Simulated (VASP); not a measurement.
# B2Ru (w03) (Pmmn) in VASP: single point with PBEsol

Aim: the single point of B2Ru (w03) with PBEsol.

Program: VASP 6.6.1. These are calculated values, not measurements. Logs are shortened: lines on timing, memory, paths and dates and some standing lists are left out, and cuts for length are marked.

**1. The cell of the first run**

The structure is orthorhombic, space group Pmmn (No. 59). Conventional cell: a = 2.853 Å, b = 4.622 Å, c = 4.024 Å, α = 90.00°, β = 90.00°, γ = 90.00°. Within 2.4 Å of B (site symmetry m) lie 3 B at 1.81 to 1.87 Å and 4 Ru at 2.16 to 2.26 Å. Ru (site symmetry mm2) has 8 B at 2.16 to 2.26 Å and 2 Ru at 2.85 Å within 2.9 Å.

**2. Single point, PBEsol**

Input file INCAR:

```
PREC = Accurate
ENCUT = 500
EDIFF = 1E-6
ISMEAR = 0
SIGMA = 0.3
LREAL = F
LASPH = T
NELM = 120
ALGO = Normal
ISIF = 2
LWAVE = F
LCHARG = T
GGA = PS
LELF = T
LVHAR = T
NBANDS = 29
GGA_COMPAT = F
```

Input file KPOINTS:

```
Automatic mesh
0
Gamma
  12 8 10
```

Input file POSCAR:

```
B2Ru
1.0
    2.8526520097      0.0000000000      0.0000000000
    0.0000000000      4.6215879032      0.0000000000
    0.0000000000      0.0000000000      4.0235938356
B Ru
4 2
Direct
    0.0000000000      0.8036942198      0.3627931137
    0.0000000000      0.1963057802      0.3627931137
    0.5000000000      0.3036942198      0.6372068863
    0.5000000000      0.6963057802      0.6372068863
    0.0000000000      0.0000000000      0.8491346047
    0.5000000000      0.5000000000      0.1508653953
```

Potentials or basis: VASP PAW PBE potentials, release 64 (B, Ru_pv).

Run with:

```
$ cat potpaw_PBE.64/B/POTCAR potpaw_PBE.64/Ru_pv/POTCAR > POTCAR
$ mpirun -np 1 vasp_std > vasp.out
```

OUTCAR:

```text
PREC = Accurate
   ENCUT = 500
   EDIFF = 1E-6
   ISMEAR = 0
   LREAL = F
   LASPH = T
   NELM = 120
   ISIF = 2
   GGA = PS

 ion  position               nearest neighbor table
   1  0.000  0.804  0.363-   2 1.81   4 1.87   4 1.87   5 2.16   6 2.18   6 2.18   5 2.26
   2  0.000  0.196  0.363-   1 1.81   3 1.87   3 1.87   5 2.16   6 2.18   6 2.18   5 2.26
   3  0.500  0.304  0.637-   4 1.81   2 1.87   2 1.87   6 2.16   5 2.18   5 2.18   6 2.26
   4  0.500  0.696  0.637-   3 1.81   1 1.87   1 1.87   6 2.16   5 2.18   5 2.18   6 2.26
   5  0.000  0.000  0.849-   1 2.16   2 2.16   3 2.18   4 2.18   3 2.18   4 2.18   1 2.26   2 2.26
                             6 2.97   6 2.97   6 2.97   6 2.97
   6  0.500  0.500  0.151-   3 2.16   4 2.16   1 2.18   2 2.18   1 2.18   2 2.18   3 2.26   4 2.26
                             5 2.97   5 2.97   5 2.97   5 2.97

  LATTYP: Found a simple orthorhombic cell.
 ALAT       =     2.8526520097
 B/A-ratio  =     1.4104748220
 C/A-ratio  =     1.6201022373

  Lattice vectors:

 A1 = (  -2.8526520097,   0.0000000000,   0.0000000000)
 A2 = (   0.0000000000,   0.0000000000,   4.0235938356)
 A3 = (   0.0000000000,   4.6215879032,   0.0000000000)

Analysis of symmetry for initial positions (statically):
=====================================================================
 Subroutine PRICEL returns:
 Original cell was already a primitive cell.

 Routine SETGRP: Setting up the symmetry group for a
 simple orthorhombic supercell.

 Subroutine GETGRP returns: Found  8 space group operations
 (whereof  4 operations were pure point group operations)
 out of a pool of  8 trial point group operations.

The static configuration has the point symmetry C_2v.
 The point group associated with its full space group is D_2h.

Analysis of symmetry for dynamics (positions and initial velocities):
=====================================================================
 Subroutine PRICEL returns:
 Original cell was already a primitive cell.

 Routine SETGRP: Setting up the symmetry group for a
 simple orthorhombic supercell.

 Subroutine GETGRP returns: Found  8 space group operations
 (whereof  4 operations were pure point group operations)
 out of a pool of  8 trial point group operations.

The dynamic configuration has the point symmetry C_2v.
 The point group associated with its full space group is D_2h.

 Subroutine INISYM returns: Found  8 space group operations
 (whereof  4 operations are pure point group operations),
 and found     1 'primitive' translations

----------------------------------------------------------------------------------------

                                     Primitive cell

  volume of cell :      53.0462

  direct lattice vectors                    reciprocal lattice vectors
     2.852652010  0.000000000  0.000000000     0.350550995  0.000000000  0.000000000
     0.000000000  4.621587903  0.000000000     0.000000000  0.216375848  0.000000000
     0.000000000  0.000000000  4.023593836     0.000000000  0.000000000  0.248534032

  length of vectors
     2.852652010  4.621587903  4.023593836     0.350550995  0.216375848  0.248534032

  position of ions in fractional coordinates (direct lattice)
     0.000000000  0.803694220  0.362793114
     0.000000000  0.196305780  0.362793114
     0.500000000  0.303694220  0.637206886
     0.500000000  0.696305780  0.637206886
     0.000000000  0.000000000  0.849134605
     0.500000000  0.500000000  0.150865395

  ion indices of the primitive-cell ions
   primitive index   ion index
                 1           1
                 2           2
                 3           3
                 4           4
                 5           5
                 6           6

----------------------------------------------------------------------------------------

 KPOINTS: Automatic mesh

Automatic generation of k-mesh.
 Grid dimensions read from file:
 generate k-points for:   12    8   10

 Generating k-lattice:

  Cartesian coordinates                     Fractional coordinates (reciprocal lattice)
     0.029212583  0.000000000  0.000000000     0.083333333  0.000000000  0.000000000
     0.000000000  0.027046981  0.000000000     0.000000000  0.125000000  0.000000000
     0.000000000  0.000000000  0.024853403     0.000000000  0.000000000  0.100000000

  Length of vectors
     0.029212583  0.027046981  0.024853403

  Shift w.r.t. Gamma in fractional coordinates (k-lattice)
     0.000000000  0.000000000  0.000000000

 Subroutine IBZKPT returns following result:
 ===========================================

 Found    210 irreducible k-points:

 Following reciprocal coordinates:
            Coordinates               Weight
  0.000000  0.000000  0.000000      1.000000
  0.083333  0.000000  0.000000      2.000000
  0.166667  0.000000  0.000000      2.000000
  0.250000  0.000000  0.000000      2.000000
  0.333333  0.000000  0.000000      2.000000
  0.416667  0.000000  0.000000      2.000000
[... 16 lines left out ...]
  0.083333  0.375000  0.000000      4.000000
  0.166667  0.375000  0.000000      4.000000
 [... further k-points ...]
   k-points           NKPTS =    210   k-points in BZ     NKDIM =    210   number of bands    NBANDS=     29
   number of dos      NEDOS =    301   number of ions     NIONS =      6
   total plane-waves  NPLWV =  25920
   dimension x,y,z NGX =    24 NGY =   36 NGZ =   30
   dimension x,y,z NGXF=    48 NGYF=   72 NGZF=   60
   ions per type =               4   2
   NGX,Y,Z   is equivalent  to a cutoff of  13.99, 12.95, 12.40 a.u.
   NGXF,Y,Z  is equivalent  to a cutoff of  27.97, 25.90, 24.79 a.u.
 SYSTEM =  unknown system
   PREC   = accura    normal or accurate (medium, high low for compatibility)
   ISTART =      0    job   : 0-new  1-cont  2-samecut
   ICHARG =      2    charge: 1-file 2-atom 10-const
   ISPIN  =      1    spin polarized calculation?
   LNONCOLLINEAR =      F non collinear calculations
   LSORBIT =      F    spin-orbit coupling
   LASPH  =      T    aspherical Exc in radial PAW
   ENCUT  =  500.0 eV  36.75 Ry    6.06 a.u.   5.20  8.43  7.34*2*pi/ulx,y,z
   NELM   =    120;   NELMIN=  2; NELMDL= -5     # of ELM steps
   EDIFF  = 0.1E-05   stopping-criterion for ELM
   LREAL  =      F    real-space projection
   EDIFFG = 0.1E-04   stopping-criterion for IOM
   NSW    =      0    number of steps for IOM
   IBRION =     -1    ionic relax: 0-MD 1-quasi-New 2-CG
   NFREE  =      0    steps in history (QN), initial steepest desc. (CG)
   ISIF   =      2    stress and relaxation
   ISYM   =      2    0-nonsym 1-usesym 2-fastsym
   POTIM  = 0.5000    time-step for ionic-motion
   TEBEG  =    0.0;   TEEND  =   0.0 temperature during run
   PSTRESS=    0.0 pullay stress
   NELECT =      40.0000    total number of electrons
   NUPDOWN=      -1.0000    fix difference up-down
   EMIN   =  10.00;   EMAX   =-10.00  energy-range for DOS
   EFERMI =   0.00;   METHOD = LEGACY
   ISMEAR =     0;   SIGMA  =   0.30  broadening in eV -4-tet -1-fermi 0-gaus
   EFERMI_NEDOS =   21; number of points for ismear=-14 and -15
   IALGO  =     38    algorithm
   IMIX   =      4    mixing-type and parameters
     AMIX     =   0.40;   BMIX     =  1.00
     AMIX_MAG =   1.60;   BMIX_MAG =  1.00
  volume/ion in A,a.u.               =       8.84        59.66
  Fermi-wavevector in a.u.,A,eV,Ry     =   1.490082  2.815846 30.209611  2.220344
  Thomas-Fermi vector in A             =   2.602909
   LORBIT       =      0    0 simple, 1 ext, 2 COOP (PROOUT), +10 PAW based schemes
   GGA     = PS    functional components
   LHFCALC =     F    Hartree Fock is set to
   AEXX    =    0.0000 exact exchange contribution
   IVDW    =     0    specifies the selected vdW correction
   LEPSILON=     F    determine dielectric tensor
   LRPA    =     F    only Hartree local field effects (RPA)
 non-spin polarized calculation
 Gauss-broadening in eV      SIGMA  =   0.30
  energy-cutoff  :      500.00
  volume of cell :       53.05
 maximum number of plane-waves:      1376
 NGX is ok and might be reduce to    24
   NGX = 11   NGY = 17   NGZ = 15

 number of electron      40.0000007 magnetization

 Free energy of the ion-electron system (eV)
  ---------------------------------------------------
  ext. energy  EPLUGINS =         0.00000000
  ---------------------------------------------------
  free energy    TOTEN  =       -50.44498204 eV

  energy without entropy =      -50.38280290  energy(sigma->0) =      -50.41389247

 E-fermi :  10.6975     XC(G=0): -13.3247

 val. band max:       10.6889154310   @ k =   0.2500   0.0000   0.1000
 cond. band min:      10.6996099355   @ k =   0.2500   0.1250   0.4000
 fundamental gap:      0.0106945045
 Fermi energy:        10.6974969292

 k-point     1 :       0.0000    0.0000    0.0000
  band No.  band energies     occupation
      1     -33.1410      2.00000
      2     -33.0999      2.00000
      3     -32.9318      2.00000
      4     -32.6833      2.00000
      5     -32.6242      2.00000
      6     -32.5551      2.00000
[... 21 lines left out ...]
     28      17.8470      0.00000
     29      18.3584      0.00000

 k-point     2 :       0.0833    0.0000    0.0000
  band No.  band energies     occupation
      1     -33.1382      2.00000
      2     -33.0988      2.00000
      3     -32.9251      2.00000
      4     -32.6850      2.00000
      5     -32.6449      2.00000
      6     -32.5786      2.00000
[... 21 lines left out ...]
     28      18.1375      0.00000
     29      18.6587      0.00000

 k-point     3 :       0.1667    0.0000    0.0000
  band No.  band energies     occupation
      1     -33.1305      2.00000
      2     -33.0960      2.00000
      3     -32.9059      2.00000
      4     -32.7007      2.00000
      5     -32.6905      2.00000
      6     -32.6426      2.00000
[... 21 lines left out ...]
     28      18.6477      0.00000
     29      18.7652      0.00000

 k-point     4 :       0.2500    0.0000    0.0000
  band No.  band energies     occupation
      1     -33.1200      2.00000
      2     -33.0932      2.00000
      3     -32.8770      2.00000
      4     -32.7750      2.00000
      5     -32.7295      2.00000
      6     -32.7008      2.00000
[... 597 lines left out ...]
     28      18.5788      0.00000
     29      18.7718      0.00000

 k-point    23 :       0.0833    0.3750    0.0000
  band No.  band energies     occupation
      1     -33.1356      2.00000
      2     -33.1240      2.00000
      3     -32.8408      2.00000
      4     -32.7532      2.00000
      5     -32.6224      2.00000
      6     -32.5963      2.00000
[... 21 lines left out ...]
     28      18.8031      0.00000
     29      18.9514      0.00000

 k-point    24 :       0.1667    0.3750    0.0000
  band No.  band energies     occupation
      1     -33.1271      2.00000
      2     -33.1159      2.00000
      3     -32.8415      2.00000
      4     -32.7658      2.00000
      5     -32.6721      2.00000
      6     -32.6453      2.00000
[... 21 lines left out ...]
     28      18.9872      0.00000
     29      19.2057      0.00000

 [... further k-points ...]
[... 5 lines left out ...]
  --------------------------------------------------------------------------------------
  -------------------------------------------------------------------------------------
  Total        0.0766872      0.0844981      0.0685605      0.0000000      0.0000000      0.0000000
  in kB        2.3162186      2.5521347      2.0707643      0.0000000      0.0000000      0.0000000
  external PRESSURE =       2.3130392 kB  Pullay stress =       0.0000000 kB

 VOLUME and BASIS-vectors are now :
 -----------------------------------------------------------------------------
  energy-cutoff  :      500.00
  volume of cell :       53.05
      direct lattice vectors                 reciprocal lattice vectors
     2.852652010  0.000000000  0.000000000     0.350550995  0.000000000  0.000000000
     0.000000000  4.621587903  0.000000000     0.000000000  0.216375848  0.000000000
     0.000000000  0.000000000  4.023593836     0.000000000  0.000000000  0.248534032

 POSITION                                       TOTAL-FORCE (eV/Angst)
 -----------------------------------------------------------------------------------
      0.00000      3.71434      1.45973         0.000000      0.001131     -0.009350
      0.00000      0.90724      1.45973         0.000000     -0.001131     -0.009350
      1.42633      1.40355      2.56386        -0.000000      0.001131      0.009350
      1.42633      3.21804      2.56386         0.000000     -0.001131      0.009350
      0.00000      0.00000      3.41657         0.000000      0.000000      0.023965
      1.42633      2.31079      0.60702         0.000000      0.000000     -0.023965
 -----------------------------------------------------------------------------------
    total drift:                                0.000000     -0.000000     -0.000000

  FREE ENERGIE OF THE ION-ELECTRON SYSTEM (eV)
  ---------------------------------------------------
  free  energy   TOTEN  =       -50.4449820434 eV

  energy  without entropy=      -50.3828028969  energy(sigma->0) =      -50.41389247
```

Run time: 4.2 min. Hardware: 1 thread of AMD EPYC 7R13 (Zen 3), shared host; peak memory 0.33 GiB.

What came out:

```yaml
Free_energy: -50.4450 eV
Pressure: 0.2 GPa
Largest_force: 0.024 eV/Å
Band_gap_on_the_k_mesh: zero (band 20 reaches 11.59 eV, above the bottom of band 21 at 10.19 eV)
```

Forces in eV/Å, atoms in the order of the input:
```
B    0.000  0.001 -0.009
B    0.000 -0.001 -0.009
B    0.000  0.001  0.009
B    0.000 -0.001  0.009
Ru   0.000  0.000  0.024
Ru   0.000  0.000 -0.024
```

Caveat: the PAW data sets were made with another functional, which shifts forces and pressure a little.
